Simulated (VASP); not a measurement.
# HfNbAs2 (R-3m) in VASP: single point with PBEsol

Aim: the single point of HfNbAs2 with PBEsol.

Program: VASP 6.6.1. These are calculated values, not measurements. Logs are shortened: lines on timing, memory, paths and dates and some standing lists are left out, and cuts for length are marked.

**1. The cell of the first run**

The structure is trigonal, space group R-3m (No. 166). The conventional cell has a = 3.551 Å, b = 3.551 Å, c = 17.448 Å, α = 90.00°, β = 90.00°, γ = 120.00°. Hf (site symmetry -3m) has 6 As at 2.47 Å within 3.3 Å. Nb (site symmetry -3m) has 6 As at 2.56 Å within 3.4 Å. Within 3.3 Å of As (site symmetry 3m) lie 3 Hf at 2.47 Å and 3 Nb at 2.56 Å.

**2. Single point, PBEsol (N replaced by As, lengths x 1.120, strained)**

Contents of INCAR:

```
PREC = Accurate
ENCUT = 520
EDIFF = 1E-6
ISMEAR = 0
SIGMA = 0.1
LREAL = False
LASPH = True
NELM = 100
ALGO = Normal
ISIF = 2
LWAVE = False
LCHARG = True
GGA = PS
LELF = True
LVHAR = True
NBANDS = 24
```

Contents of KPOINTS:

```
regular mesh
0
Gamma
  6 6 6
```

Contents of POSCAR:

```
HfNbAs2
1.0
    1.7757152134      1.0252096565      5.8159993547
   -1.7757152134      1.0252096565      5.8159993547
    0.0000000000     -2.0504193129      5.8159993547
Hf Nb As
1 1 2
Direct
    0.0000000000      0.0000000000      0.0000000000
    0.5000000000      0.5000000000      0.5000000000
    0.7457690000      0.7457690000      0.7457690000
    0.2542310000      0.2542310000      0.2542310000
```

Potentials or basis: VASP PAW PBE potentials, release 64 (Hf_pv, Nb_sv, As).

The run is started by

```bash
> cat potpaw_PBE.64/Hf_pv/POTCAR potpaw_PBE.64/Nb_sv/POTCAR potpaw_PBE.64/As/POTCAR > POTCAR
> mpirun -np 1 vasp_std > vasp.out
```

OUTCAR:

```text
PREC = Accurate
   ENCUT = 520
   EDIFF = 1E-6
   ISMEAR = 0
   LREAL = False
   LASPH = True
   NELM = 100
   ISIF = 2
   GGA = PS

 ion  position               nearest neighbor table
   1  0.000  0.000  0.000-   3 2.47   4 2.47   3 2.47   3 2.47   4 2.47   4 2.47
   2  0.500  0.500  0.500-   4 2.56   3 2.56   4 2.56   4 2.56   3 2.56   3 2.56
   3  0.746  0.746  0.746-   1 2.47   1 2.47   1 2.47   2 2.56   2 2.56   2 2.56
   4  0.254  0.254  0.254-   1 2.47   1 2.47   1 2.47   2 2.56   2 2.56   2 2.56

  LATTYP: Found a trigonal (rhomboedric) cell.
 ALAT       =     6.1668523456
 COS(alpha) =     0.8341751831

  Lattice vectors:

 A1 = (   1.7757152134,   1.0252096565,   5.8159993547)
 A2 = (  -1.7757152134,   1.0252096565,   5.8159993547)
 A3 = (   0.0000000000,  -2.0504193129,   5.8159993547)

Analysis of symmetry for initial positions (statically):
=====================================================================
 Subroutine PRICEL returns:
 Original cell was already a primitive cell.

 Routine SETGRP: Setting up the symmetry group for a
 trigonal (rhombohedral) supercell.

 Subroutine GETGRP returns: Found 12 space group operations
 (whereof 12 operations were pure point group operations)
 out of a pool of 12 trial point group operations.

The static configuration has the point symmetry D_3d.

Analysis of symmetry for dynamics (positions and initial velocities):
=====================================================================
 Subroutine PRICEL returns:
 Original cell was already a primitive cell.

 Routine SETGRP: Setting up the symmetry group for a
 trigonal (rhombohedral) supercell.

 Subroutine GETGRP returns: Found 12 space group operations
 (whereof 12 operations were pure point group operations)
 out of a pool of 12 trial point group operations.

The dynamic configuration has the point symmetry D_3d.

 Subroutine INISYM returns: Found 12 space group operations
 (whereof 12 operations are pure point group operations),
 and found     1 'primitive' translations

----------------------------------------------------------------------------------------

                                     Primitive cell

  volume of cell :      63.5275

  direct lattice vectors                    reciprocal lattice vectors
     1.775715213  1.025209656  5.815999355     0.281576683  0.162568374  0.057313165
    -1.775715213  1.025209656  5.815999355    -0.281576683  0.162568374  0.057313165
     0.000000000 -2.050419313  5.815999355     0.000000000 -0.325136748  0.057313165
[... 89 lines left out ...]
   LREAL  =      F    real-space projection
   EDIFFG = 0.1E-04   stopping-criterion for IOM
   NSW    =      0    number of steps for IOM
   IBRION =     -1    ionic relax: 0-MD 1-quasi-New 2-CG
   NFREE  =      0    steps in history (QN), initial steepest desc. (CG)
   ISIF   =      2    stress and relaxation
   ISYM   =      2    0-nonsym 1-usesym 2-fastsym
   POTIM  = 0.5000    time-step for ionic-motion
   TEBEG  =    0.0;   TEEND  =   0.0 temperature during run
   PSTRESS=    0.0 pullay stress
   NELECT =      33.0000    total number of electrons
   NUPDOWN=      -1.0000    fix difference up-down
   EMIN   =  10.00;   EMAX   =-10.00  energy-range for DOS
   EFERMI =   0.00;   METHOD = LEGACY
   ISMEAR =     0;   SIGMA  =   0.10  broadening in eV -4-tet -1-fermi 0-gaus
   EFERMI_NEDOS =   21; number of points for ismear=-14 and -15
   IALGO  =     38    algorithm
   IMIX   =      4    mixing-type and parameters
     AMIX     =   0.40;   BMIX     =  1.00
     AMIX_MAG =   1.60;   BMIX_MAG =  1.00
  volume/ion in A,a.u.               =      15.88       107.18
  Fermi-wavevector in a.u.,A,eV,Ry     =   1.316009  2.486897 23.563663  1.731880
  Thomas-Fermi vector in A             =   2.446152
   LORBIT       =      0    0 simple, 1 ext, 2 COOP (PROOUT), +10 PAW based schemes
   GGA     = PS    functional components
   LHFCALC =     F    Hartree Fock is set to
   AEXX    =    0.0000 exact exchange contribution
   IVDW    =     0    specifies the selected vdW correction
   LEPSILON=     F    determine dielectric tensor
   LRPA    =     F    only Hartree local field effects (RPA)
 non-spin polarized calculation
 Gauss-broadening in eV      SIGMA  =   0.10
  energy-cutoff  :      520.00
  volume of cell :       63.53
 maximum number of plane-waves:      1731
 NGX is ok and might be reduce to    48
   NGX = 23   NGY = 23   NGZ = 23

 number of electron      33.0000000 magnetization

 Free energy of the ion-electron system (eV)
  ---------------------------------------------------
  ext. energy  EPLUGINS =         0.00000000
  ---------------------------------------------------
  free energy    TOTEN  =       -33.03942463 eV

  energy without entropy =      -33.02682806  energy(sigma->0) =      -33.03312634

 E-fermi :  10.1008     XC(G=0): -12.3299

 val. band max:       10.0864566554   @ k =   0.3333  -0.0000   0.0000
 cond. band min:      10.1056804825   @ k =   0.3333   0.1667   0.0000
 fundamental gap:      0.0192238271
 Fermi energy:        10.1008260748

 k-point     1 :       0.0000    0.0000    0.0000
  band No.  band energies     occupation
      1     -45.5726      2.00000
      2     -21.8485      2.00000
      3     -21.6676      2.00000
      4     -21.6676      2.00000
      5     -21.2732      2.00000
      6     -21.1312      2.00000
[... 637 lines left out ...]
     23      14.2309      0.00000
     24      14.8465      0.00000

 [... further k-points ...]

------------------------ aborting loop because EDIFF is reached ----------------------------------------

  FORCE on cell =-STRESS in cart. coord.  units (eV):
  Direction    XX          YY          ZZ          XY          YZ          ZX
  --------------------------------------------------------------------------------------
  -------------------------------------------------------------------------------------
  Total       12.6566202     12.6566202     12.4202651      0.0000000      0.0000000     -0.0000000
  in kB      319.2028248    319.2028248    313.2418956      0.0000000      0.0000000     -0.0000000
  external PRESSURE =     317.2158484 kB  Pullay stress =       0.0000000 kB

 VOLUME and BASIS-vectors are now :
 -----------------------------------------------------------------------------
  energy-cutoff  :      520.00
  volume of cell :       63.53
      direct lattice vectors                 reciprocal lattice vectors
     1.775715213  1.025209656  5.815999355     0.281576683  0.162568374  0.057313165
    -1.775715213  1.025209656  5.815999355    -0.281576683  0.162568374  0.057313165
     0.000000000 -2.050419313  5.815999355     0.000000000 -0.325136748  0.057313165

 POSITION                                       TOTAL-FORCE (eV/Angst)
 -----------------------------------------------------------------------------------
      0.00000      0.00000      0.00000         0.000000     -0.000000      0.000000
      0.00000      0.00000      8.72400         0.000000     -0.000000      0.000000
      0.00000      0.00000     13.01218         0.000000      0.000000      2.128553
      0.00000      0.00000      4.43582         0.000000     -0.000000     -2.128553
 -----------------------------------------------------------------------------------
    total drift:                                0.000000      0.000000     -0.000000

  FREE ENERGIE OF THE ION-ELECTRON SYSTEM (eV)
  ---------------------------------------------------
  free  energy   TOTEN  =       -33.0394246256 eV

  energy  without entropy=      -33.0268280641  energy(sigma->0) =      -33.03312634
```

OSZICAR:

```text
N       E                     dE             d eps       ncg     rms          rms(c)
DAV:   1     0.236840561845E+03    0.23684E+03   -0.16594E+04  1536   0.131E+03
DAV:   2    -0.176688380759E+02   -0.25451E+03   -0.24290E+03  1904   0.418E+02
DAV:   3    -0.341113610169E+02   -0.16443E+02   -0.16067E+02  2616   0.785E+01
DAV:   4    -0.349732361594E+02   -0.86188E+00   -0.85776E+00  2248   0.156E+01
DAV:   5    -0.349941331049E+02   -0.20897E-01   -0.20892E-01  2344   0.209E+00    0.648E+01
DAV:   6    -0.334043027343E+02    0.15898E+01   -0.69449E+00  2232   0.197E+01    0.339E+01
DAV:   7    -0.345615972086E+02   -0.11573E+01   -0.90778E+00  2208   0.184E+01    0.229E+01
DAV:   8    -0.330194523560E+02    0.15421E+01   -0.39657E+00  2136   0.114E+01    0.343E+00
DAV:   9    -0.330391762551E+02   -0.19724E-01   -0.24734E-01  1968   0.265E+00    0.128E+00
DAV:  10    -0.330396247173E+02   -0.44846E-03   -0.10885E-02  2360   0.726E-01    0.282E-01
DAV:  11    -0.330394489726E+02    0.17574E-03   -0.11151E-03  2176   0.246E-01    0.232E-01
DAV:  12    -0.330394312384E+02    0.17734E-04   -0.15993E-04  2288   0.888E-02    0.446E-02
DAV:  13    -0.330394242535E+02    0.69850E-05   -0.27081E-05  1992   0.356E-02    0.220E-02
DAV:  14    -0.330394246256E+02   -0.37216E-06   -0.31020E-06  1856   0.122E-02
   1 F= -.33039425E+02 E0= -.33033126E+02  d E =-.125966E-01
```

stdout:

```text
POSCAR found type information on POSCAR HfNbAs
 POSCAR found :  3 types and       4 ions
 scaLAPACK will be used
 -----------------------------------------------------------------------------
|                                                                             |
|                                                                             |
|     You enforced a specific xc type in the INCAR file but a different       |
|     I HOPE YOU KNOW WHAT YOU ARE DOING!                                     |
|                                                                             |
 -----------------------------------------------------------------------------

 LDA part: xc-table for (Slater+PW92), standard interpolation
 POSCAR, INCAR and KPOINTS ok, starting setup
 FFT: planning ... GRIDC
 FFT: planning ... GRID_SOFT
 FFT: planning ... GRID
 WAVECAR not read
 entering main loop
```

It took 2.7 min on 1 thread of AMD EPYC 7R43 (Zen 3), shared host; peak memory 0.3 GiB.

What came out:

- Free energy: -33.0394 eV
- Pressure: 31.7 GPa
- Largest force: 2.129 eV/Å
- Band gap on the k mesh: zero (an odd number of electrons rules out a gap without spin polarisation)

Forces in eV/Å, atoms in the order of the input:
```
Hf   0.000  0.000  0.000
Nb   0.000  0.000  0.000
As   0.000  0.000  2.129
As   0.000  0.000 -2.129
```

Caveat: the cell differs from its parent crystal (N replaced by As, lengths x 1.120, strained); the cell stands under pressure; the PAW data sets were made with another functional, which shifts forces and pressure a little; spin-orbit coupling is left out, which moves the levels of the heavy elements.
